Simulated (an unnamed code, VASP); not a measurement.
## Cross-check of TePt between VASP and the unnamed code

Wanted: the spread between two codes on one cell, functional and k mesh. The structure shown is the start of the unnamed-code relaxation below; VASP solves that cell, so the two are compared at the walk's first step.

Main program and level: unnamed code; plane waves, with VASP 6.6.1 beside it; PBE.

## 1. The structure

The cell holds 4 atoms: 2 Pt and 2 Te. Its edges and angles: a = 4.019 Å, b = 4.019 Å, c = 31.266 Å, α = 90.0°, β = 90.0°, γ = 60.0°. Vacuum lies along c. The height across the vacuum is the one that the program set for its solve, not the one typed.

## 2. The unnamed code: relaxation, PBE

The unnamed code runs on its default PAW (the set named soft_2) files.

The two programs are compared at the cell with which this relaxation starts, whose forces are those of its first step.

Contents of input.yaml:

```yaml
crystal:
  lattice:
    - [4.0194554936, -2.9e-09, 0.0]
    - [2.0097277493, 3.4809505654, 0.0]
    - [0.0, 0.0, 19.58506201]
  atoms:
    - { symbol: Pt, position: [0.0, 0.0, 0.53773211] }
    - { symbol: Pt, position: [0.6666666667, 0.6666666667, 0.46226789] }
    - { symbol: Te, position: [0.0, 0.0, 0.40470178] }
    - { symbol: Te, position: [0.6666666667, 0.6666666667, 0.59529822] }
  periodic: [true, true, false]
kpoints:
  mp_grid: { grid: [7, 7, 1] }
scf:
  occupations: { method: fermi_dirac, width: 0.05 }
hamiltonian:
  xc: pbe
output:
  forces: true
  stress: true
relax:
  f_tol: 0.02
  max_steps: 50
  cell: {}
```

The run is started by

```bash
$ dft run input.yaml --threads 1 --pin off --max-ram 4096MiB --backend cpu --events-out ev --progress --plain --runs-dir out
```

Numbers of over 12 decimals in the logs are rounded to 6 here.

What it wrote:

```text
Warning: crystal.periodic: the lattice vector that does not repeat stood 0.000° off the slab's normal, 19.585 Å along it as the deck builds it. The run solves the slab on a vector along the normal, 31.266 Å long, with every atom where it was (on the deck's vector they left 15.85 Å outside them, and the widest stretch free of ions among them is 1.48 Å). A fractional position that the run reports is one of the run's ce [...]
crystal.periodic: the lattice vector that does not repeat stood 0.000° off the slab's normal, 19.585 Å along it as the deck builds it. The run solves the slab on a vector along the normal, 31.266 Å long, with every atom where it was (on the deck's vector they left 15.85 Å outside them, and the widest stretch free of ions among them is 1.48 Å). A fractional position that the run reports is one of the run's cell, which [...]
Engine: dft, aarch64-unknown-linux-gnu
Pseudopotentials: kind: paw
Pseudopotential: Pt, paw, valence charge 18, recommended cutoff 420 eV (normal), Pt.paw
Pseudopotential: Te, paw, valence charge 16, recommended cutoff 420 eV (normal), Te.paw
Functional definition: PBE
  parameter kappa = 0.804
  parameter beta = 0.066725
  exchange = pbe_x(kappa = kappa, mu = beta*pi^2/3)
  correlation = pbe_c(beta = beta)
Crystal: 4 atoms, lattice volume = 437.455 Å³
Basis set: ecut = 420 eV, 8577 PW (Γ), exchange–correlation on 54×54×432 points (8 copies of the dense FFT grid, shifted against one another)
Bands: 41, of which v1, the nominal top of the filled ones, is band 34 counted from 1 (33 counted from 0)
Symmetry: 12 space group operations
Space group: P-3m1 (ITA 164), of the structure as read, at distance tolerance 7.6e-5 Å
k-points: 8 of 49
Non-local potential: Pt, projectors of the file, l = 0: 3, l = 1: 2, l = 2: 2, l = 3: 1
Non-local potential: Te, projectors of the file, l = 0: 2, l = 1: 2, l = 2: 2, l = 3: 2
PAW form: soft (Blöchl's): semilocal exchange-correlation on the pseudo side does not see the compensation charge
PAW one-centre angular grid: Pt, 590 points (default); XC on 64 Gauss nodes
PAW one-centre angular grid: Te, 590 points (default); XC on 64 Gauss nodes
Initial density: superposition of atomic densities (neutral atoms: chi_scale 0, normalization atom), corrected by the library's trained network
Initial wavefunctions: pseudopotential atomic-orbital guess
Functional: x = pbe(κ = 0.804, μ = 0.219515), c = pbe(β = 0.066725)
SCF iter   1: F=—  HF=-39006.202222 eV  |F-HF|=—  |Δ(HF+E_count)|=         —  Δρ=2.23e-3  dr2=2.50e-2  ethr=1.77e-3  ⟨swp⟩=16.4  Hψ=2299  notcnv=0  defer=5
preconditioner: auto → LDOS  [metal: Δε(μ)=0.076 eV  Ē_g=8.515 eV  σ=0.050 eV  W_gap=0.36  n_scr=72 (ndim 8)  ℏωp=10.0 eV  f_vac=0.760  D(μ)=3.30/eV (n_scr^D=10)  β→1.0]
[...]
Basis set: ecut = 420 eV, 8661 PW (Γ), exchange–correlation on 54×54×432 points (8 copies of the dense FFT grid, shifted against one another)
iter 1 solved again at ethr=1.96e-6 eV; its pass at ethr=3.10e-3 eV (dr2=1.33e-3 eV) is discarded
SCF iter   1: F=—  HF=-39006.652506 eV  |F-HF|=—  |Δ(HF+E_count)|=         —  Δρ=4.14e-4  dr2=1.12e-3  ethr=1.96e-6  ⟨swp⟩=3.8  Hψ=2027  notcnv=0
preconditioner: auto → LDOS  [insulator: Δε(μ)=0.332 eV  Ē_g=7.983 eV  σ=0.050 eV  W_gap=0.67  n_scr=72 (ndim 8)  ℏωp=10.0 eV  f_vac=0.750  D(μ)=2.22/eV (n_scr^D=8)  ε∞_Penn≈2.6  β→1.0]
SCF iter   2: F=—  HF=-39006.652412 eV  |F-HF|=—  |Δ(HF+E_count)|=   9.34e-5  Δρ=2.53e-4  dr2=4.78e-4  ethr=1.65e-6  ⟨swp⟩=3.5  Hψ=636  notcnv=0
SCF iter   3: F=—  HF=-39006.652354 eV  |F-HF|=—  |Δ(HF+E_count)|=   5.80e-5  Δρ=6.37e-5  dr2=5.17e-5  ethr=7.03e-7  ⟨swp⟩=3.0  Hψ=642  notcnv=0
SCF iter   4: F=—  HF=-39006.652564 eV  |F-HF|=—  |Δ(HF+E_count)|=   2.10e-4  Δρ=2.42e-5  dr2=4.25e-6  ethr=7.61e-8  ⟨swp⟩=2.8  Hψ=525  notcnv=0
SCF iter   5: F=-39006.652564 eV  HF=-39006.652564 eV  |F-HF|=3.51e-7  |Δ(HF+E_count)|=   2.78e-7  Δρ=6.70e-6  dr2=3.89e-7  ethr=5.88e-10  ⟨swp⟩=5.2  Hψ=1734  notcnv=0
SCF 4 converged in 5 iterations: F = -39006.652564 eV  dr2 = 3.89e-7
relax step   4: F+E_penalty+E_count = -39006.65256425 eV  Δ(F+E_penalty+E_count) = -5.639e-3 eV  max|allowed force component| = 3.975e-2 eV/Å  Δτ_max = 0.0017 Å  P = -0.068 N/m  Ω = 441.565 Å³  energy of the carried Pulay correction = -2.438e-4 eV  fix = [c, alpha, beta]  reactions: c -0.000 N/m  (5 SCF iters, dr2 threshold 4.00e-7 eV, accepted)
[...]
relax step   5: F+E_penalty+E_count = -39006.65336700 eV  Δ(F+E_penalty+E_count) = -8.027e-4 eV  max|allowed force component| = 2.688e-2 eV/Å  Δτ_max = 0.0074 Å  P = -0.008 N/m  Ω = 440.019 Å³  energy of the carried Pulay correction = -1.524e-4 eV  fix = [c, alpha, beta]  reactions: c -0.000 N/m  (6 SCF iters, dr2 threshold 9.88e-8 eV, accepted)
[...]
relax step   6: F+E_penalty+E_count = -39006.65376453 eV  Δ(F+E_penalty+E_count) = -3.975e-4 eV  max|allowed force component| = 1.022e-3 eV/Å  Δτ_max = 0.0087 Å  P = -0.006 N/m  Ω = 438.616 Å³  energy of the carried Pulay correction = -6.914e-5 eV  fix = [c, alpha, beta]  reactions: c -0.000 N/m  (6 SCF iters, dr2 threshold 4.51e-8 eV, accepted)
[...]
relax step   7: F+E_penalty+E_count = -39006.65383986 eV  Δ(F+E_penalty+E_count) = -7.532e-5 eV  max|allowed force component| = 1.008e-3 eV/Å  Δτ_max = 0.0000 Å  P = -0.008 N/m  Ω = 438.616 Å³  fix = [c, alpha, beta]  reactions: c -0.000 N/m  stress off target by 8.30e-3 N/m on what of the cell is left free  SCF on the basis re-selected at this cell (its energy is not comparable with the rows above)  (6 SCF iters)
basis re-selected at this cell: Δ(F+E_penalty+E_count) = -7.532e-5 eV, ΔP = -0.002 N/m vs the last step (what re-selecting the basis moved, of the pressure what is left beyond the Pulay correction that the steps carried, after the strain that the cell walked since its last selection, with what the two solves' SCF thresholds leave and, on support functions, any second-order correction that the steps lacked; it is no m [...]
SCF converged after 6 iterations
Free energy (F): -39006.653840 eV
Harris-Foulkes:  -39006.653840 eV  (|F-HF|=3.06e-10)
Internal energy: -39006.637441 eV  (E = F + TS)
E sigma→0 (E₀):  -39006.645641 eV
Entropy (-TS):   -0.016398 eV (-4.100 meV/atom)
Fermi energy:    -4.349298 eV
--- Per-component energies (eV) ---
  E_band       = -2207.066057
  E_kinetic    = 1637.552427
  E_local      = -184569.682767  (includes V_loc(G=0)·N_el)
  E_nonlocal   = -220.213086
  E_hartree    = 91549.097357
  E_xc         = -771.310106
  E_vxc        = -812.769356  (∫ρ·V_xc dr)
  E_paw        = -28234.694308  (= ΣΔE_a)
  E_vpaw       = -1340.148451  (= ΣTr[D̂ρ^β])
  E_aug_tail   = 0.000039  (compensation charges beyond the density's cutoff)
  E_ewald      = 81602.613003
  E_smearing   = -0.016398  (= −TS)
  E_closure    = -0.000000  (closes the sum)
  Σ components = -39006.653840   (vs F -39006.653840, Δ=0.00e0)
--- Forces (eV/Å), atoms counted from 1 ---
  atom   1  Pt    -0.00000000    -0.00000000    -0.00083519
  atom   2  Pt     0.00000000     0.00000000     0.00083519
  atom   3  Te     0.00000000     0.00000000    -0.00100826
  atom   4  Te    -0.00000000    -0.00000000     0.00100826
  max |Σ_I F_I| component: 3.70e-17 eV/Å
--- 2D stress c σ (N/m, compression-positive) ---
       -0.008303       0.000000      -0.000000
        0.000000      -0.008303       0.000000
       -0.000000       0.000000      -0.000000
  P = ½ c Tr σ = -0.0083 N/m
--- Relaxed structure (6 steps of the walk, 6 accepted, 1 SCFs on fresh bases) ---
  F+E_penalty+E_count = -39006.65383986 eV   max|allowed force component| = 1.008e-3 eV/Å   (the final SCF, on the basis selected at the relaxed cell)
  cell:  # Å, volume = 438.6162 Å³
    - [4.024788, -2.897214413348281e-9, 0]
    - [2.012394, 3.485569, 0]
    - [0, 0, 31.265686]
  atoms:
    - { symbol: Pt, position: [-4.2789845739684184e-17, -1.0408340855860841e-17, 0.339901] }
    - { symbol: Pt, position: [0.666667, 0.666667, 0.286506] }
    - { symbol: Te, position: [-4.278984573968418e-17, -1.0408340855860843e-17, 0.247473] }
    - { symbol: Te, position: [0.666667, 0.666667, 0.378935] }
```

The job ended after 45 s (1 thread of Arm Neoverse V2, shared host; peak memory 0.59 GiB).

## 3. VASP: single point, PBE, start cell

The same cell, functional, mesh and smearing now go to VASP, with its own data sets.

Lines of VASP's logs that name or quote its potential files are left out.

Contents of INCAR:

```
SYSTEM = TePt
PREC = Accurate
ENCUT = 400
EDIFF = 1E-06
NELM = 120
ISMEAR = -1
SIGMA = 0.05
LREAL = .FALSE.
ALGO = Normal
GGA = PE
NBANDS = 22
LASPH = .TRUE.
LORBIT = 11
LWAVE = .FALSE.
LCHARG = .FALSE.
ISIF = 2
LDIPOL = .TRUE.
IDIPOL = 3
DIPOL = 0.5 0.5 0.313
LVHAR = .TRUE.
GGA_COMPAT = .FALSE.
NELMDL = -8
```

Contents of POSCAR:

```
TePt
1.0
    4.0194550000      0.0000000000      0.0000000000
    2.0097280000      3.4809510000      0.0000000000
    0.0000000000      0.0000000000     31.2656860000
Pt Te
2 2
Direct
    0.0000000000      0.0000000000      0.3368394668
    0.6666665837      0.6666666667      0.2895680907
    0.0000000000      0.0000000000      0.2535082390
    0.6666665837      0.6666666667      0.3728993184
```

Contents of KPOINTS:

```
Automatic mesh
0
Gamma
7 7 1
0 0 0
```

PAW data sets: Pt and Te (PBE family, release 64).

The run is started by

```bash
$ mpirun -np 1 vasp_std
```

What it wrote:

```text
[banner, memory and clock lines left out]
running    1 mpi-ranks, on    1 nodes
 distrk:  each k-point on    1 cores,    1 groups
 distr:  one band on    1 cores,    1 groups

 POSCAR found type information on POSCAR PtTe
 POSCAR found :  2 types and       4 ions
 LDA part: xc-table for (Slater+PW92), standard interpolation
 POSCAR, INCAR and KPOINTS ok, starting setup
 FFT: planning ... GRIDC
 FFT: planning ... GRID_SOFT
 FFT: planning ... GRID
 WAVECAR not read
 entering main loop
       N       E                     dE             d eps       ncg     rms          rms(c)
DAV:   1     0.230449713049E+03    0.23045E+03   -0.87570E+03   352   0.846E+02
DAV:   2     0.655894837604E+01   -0.22389E+03   -0.20898E+03   548   0.174E+02
DAV:   3    -0.186642621404E+02   -0.25223E+02   -0.24572E+02   428   0.681E+01
DAV:   4    -0.193399506441E+02   -0.67569E+00   -0.65466E+00   492   0.119E+01
DAV:   5    -0.193551757302E+02   -0.15225E-01   -0.15200E-01   518   0.177E+00
DAV:   6    -0.193557414649E+02   -0.56573E-03   -0.56569E-03   506   0.263E-01
DAV:   7    -0.193557589535E+02   -0.17489E-04   -0.17484E-04   520   0.486E-02
DAV:   8    -0.193557594225E+02   -0.46908E-06   -0.46883E-06   430   0.692E-03    0.199E+01
DAV:   9    -0.189307272182E+02    0.42503E+00   -0.15534E+00   388   0.980E+00    0.117E+01
DAV:  10    -0.188454448726E+02    0.85282E-01   -0.66263E-01   424   0.597E+00    0.272E+00
DAV:  11    -0.187841355344E+02    0.61309E-01   -0.17301E-01   418   0.351E+00    0.777E-01
DAV:  12    -0.187838809885E+02    0.25455E-03   -0.43017E-02   436   0.125E+00    0.391E-01
DAV:  13    -0.187832119388E+02    0.66905E-03   -0.33390E-03   456   0.397E-01    0.369E-01
DAV:  14    -0.187832503892E+02   -0.38450E-04   -0.39280E-04   450   0.117E-01    0.174E-01
[...]
DAV:  20    -0.187830565836E+02   -0.25186E-04   -0.41734E-06   418   0.836E-03    0.642E-03
DAV:  21    -0.187830782400E+02   -0.21656E-04   -0.11902E-06   296   0.787E-03    0.400E-03
DAV:  22    -0.187831007599E+02   -0.22520E-04   -0.10668E-06   296   0.455E-03    0.763E-03
DAV:  23    -0.187831067388E+02   -0.59789E-05   -0.12224E-07   332   0.153E-03    0.583E-04
DAV:  24    -0.187831120896E+02   -0.53508E-05   -0.21553E-07   288   0.133E-03    0.231E-03
DAV:  25    -0.187831136210E+02   -0.15314E-05   -0.58544E-08   320   0.145E-03    0.276E-04
DAV:  26    -0.187831152547E+02   -0.16337E-05   -0.39373E-08   302   0.476E-04    0.178E-04
DAV:  27    -0.187831157869E+02   -0.53224E-06   -0.10610E-08   308   0.473E-04
   1 F= -.18783116E+02 E0= -.18770578E+02  d E =-.250749E-01
```

Hardware: 1 MPI rank of Intel Xeon Platinum 8559C (Emerald Rapids), shared host.

OUTCAR, selected parts (step 3):

```text
ion  position               nearest neighbor table
   1  0.000  0.000  0.337-   4 2.58   4 2.58   4 2.58   3 2.61   2 2.75   2 2.75   2 2.75
   2  0.667  0.667  0.290-   3 2.58   3 2.58   3 2.58   4 2.61   1 2.75   1 2.75   1 2.75
   3  0.000  0.000  0.254-   2 2.58   2 2.58   2 2.58   1 2.61
   4  0.667  0.667  0.373-   1 2.58   1 2.58   1 2.58   2 2.61

  LATTYP: Found a hexagonal cell.
 ALAT       =     4.0194559953
 C/A-ratio  =     7.7785864645

 Subroutine GETGRP returns: Found 12 space group operations
 (whereof  6 operations were pure point group operations)

The static configuration has the point symmetry C_3v.
 The point group associated with its full space group is D_3d.

 Found      8 irreducible k-points:

   k-points           NKPTS =      8   k-points in BZ     NKDIM =      8   number of bands    NBANDS=     22

   dimension x,y,z NGX =    28 NGY =   28 NGZ =  210
   dimension x,y,z NGXF=    56 NGYF=   56 NGZF=  420

   ENCUT  =  400.0 eV  29.40 Ry    5.42 a.u.   6.55  6.55 50.99*2*pi/ulx,y,z

   NELECT =      32.0000    total number of electrons

 k-points in reciprocal lattice and weights: Automatic mesh
   0.00000000  0.00000000  0.00000000       0.020
   0.14285714  0.00000000  0.00000000       0.122
   0.28571429  0.00000000  0.00000000       0.122
   0.42857143  0.00000000  0.00000000       0.122
   0.28571429  0.14285714  0.00000000       0.122
   0.42857143  0.14285714  0.00000000       0.245
  -0.42857143  0.14285714  0.00000000       0.122
  -0.42857143  0.28571429  0.00000000       0.122

 dipolmoment           0.000000      0.000000      0.000005 electrons x Angstroem

 average (electrostatic) potential at core
       1 -75.9014       2 -75.9014       3 -96.7597       4 -96.7597

 E-fermi :  -1.4924

 k-point     1 :       0.0000    0.0000    0.0000
  band No.  band energies     occupation
    ...
      9      -5.3462      2.00000
     10      -5.3462      2.00000
     11      -4.0526      2.00000
     12      -3.5910      2.00000
     13      -3.5910      2.00000
     14      -1.4321      0.46103
     15       0.1483      0.00000
     16       0.1483      0.00000
     17       0.2270      0.00000
     18       0.2270      0.00000
    ...

 k-point     2 :       0.1429    0.0000    0.0000
  band No.  band energies     occupation
    ...
     10      -5.4139      2.00000
     11      -4.2058      2.00000
     12      -3.7427      2.00000
     13      -3.7036      2.00000
     14      -1.8012      1.99585
     15      -0.9294      0.00003
     16      -0.4850      0.00000
     17      -0.2991      0.00000
     18       0.1102      0.00000
     19       1.2263      0.00000
    ...

 k-point     3 :       0.2857    0.0000    0.0000
  band No.  band energies     occupation
    ...
     12      -4.2462      2.00000
     13      -3.9422      2.00000
     14      -2.6894      2.00000
     15      -2.2425      2.00000
     16      -1.4390      0.51109
     17      -1.1085      0.00093
     18       0.0569      0.00000
     19       1.5941      0.00000
     20       2.4785      0.00000
     21       3.2635      0.00000
    ...

  Total        6.0559350      6.0559380      9.4582339      0.0000009      0.0000000      0.0000000
  in kB       22.1798572     22.1798682     34.6407741      0.0000032      0.0000000      0.0000000
  external PRESSURE =      26.3334998 kB  Pullay stress =       0.0000000 kB

  energy-cutoff  :      400.00
  volume of cell :      437.45
      direct lattice vectors                 reciprocal lattice vectors
     4.019455000  0.000000000  0.000000000     0.248789948 -0.143638944  0.000000000
     2.009728000  3.480951000  0.000000000     0.000000000  0.287277816  0.000000000
     0.000000000  0.000000000 31.265686000     0.000000000  0.000000000  0.031983946

 POSITION                                       TOTAL-FORCE (eV/Angst)
 -----------------------------------------------------------------------------------
      0.00000      0.00000     10.53152         0.000000      0.000000      1.274140
      4.01945      2.32063      9.05354        -0.000000     -0.000000     -1.274140
      0.00000      0.00000      7.92611         0.000000      0.000000     -2.038991
      4.01945      2.32063     11.65895        -0.000000     -0.000000      2.038991
 -----------------------------------------------------------------------------------
    total drift:                                0.000186     -0.000000      0.000022

  FREE ENERGIE OF THE ION-ELECTRON SYSTEM (eV)
  ---------------------------------------------------
  free  energy   TOTEN  =       -18.7831157869 eV

  energy  without entropy=      -18.7580408816  energy(sigma->0) =      -18.77057833

 vacuum level on the upper side and lower side of the slab         2.665         2.665

 total charge
# of ion       s       p       d       tot
------------------------------------------
    1        0.688   0.663   8.215   9.566
    2        0.688   0.663   8.215   9.566
    3        1.378   1.892   0.113   3.383
    4        1.378   1.892   0.113   3.383
--------------------------------------------------
tot          4.131   5.110  16.656  25.898

[... 3 further parts left out ...]
```

## 4. Comparison

Known differences besides the potentials themselves: the unnamed code cuts the interaction across the vacuum, VASP repeats the sheet with a dipole correction (LDIPOL); the data sets hold 68 valence electrons in the unnamed code (on its default PAW (the set named soft_2) files) and 32 in VASP; the cutoff is 420 eV in the unnamed code and 400 eV in VASP. Total energies have different zeros and are not compared.

Forces (eV/Å; atoms numbered as in POSCAR):

| atom | unnamed code x, y, z | VASP x, y, z |
| --- | --- | --- |
| Pt1 | 0.000, 0.000, 1.268 | 0.000, 0.000, 1.274 |
| Pt2 | 0.000, 0.000, -1.268 | 0.000, 0.000, -1.274 |
| Te3 | 0.000, 0.000, -2.073 | 0.000, 0.000, -2.039 |
| Te4 | 0.000, 0.000, 2.073 | 0.000, 0.000, 2.039 |

The forces differ by 14 meV/Å r.m.s., which is 1.4 % of the r.m.s. force of 0.982 eV/Å (both taken over all components). Where the cell holds vacuum, a pressure given here is an average over it and none of the material.

## 5. What came out

| Quantity | Value |
| --- | --- |
| r.m.s. force difference (single point, PBE, start cell) | 1.4 % of the r.m.s. force |

In words: The r.m.s. force difference is 1.4 % of the r.m.s. force (single point, PBE, start cell), within the 3 % picked in this series as the mark of a large difference. The data sets hold unlike numbers of valence electrons (68 in the unnamed code and 32 in VASP), so part of the differences may come from the potentials. How closely two codes agree says nothing of how well the functional describes the real material.

[Lines on the potential files, build, host, timing and source positions are cut from VASP's logs without a mark.]

[Logs are printed without paths, hosts, clocks, repeated set-up lines and the standing remarks that a program may print on its own settings, such as how far it seeks lower states.]

[Hosts, paths, dates, database ids (printed as entryN), source tags and the programs' standing remarks are cut or masked in the printed files.]

[VASP runs that did not converge can be left out without a line of their own.]
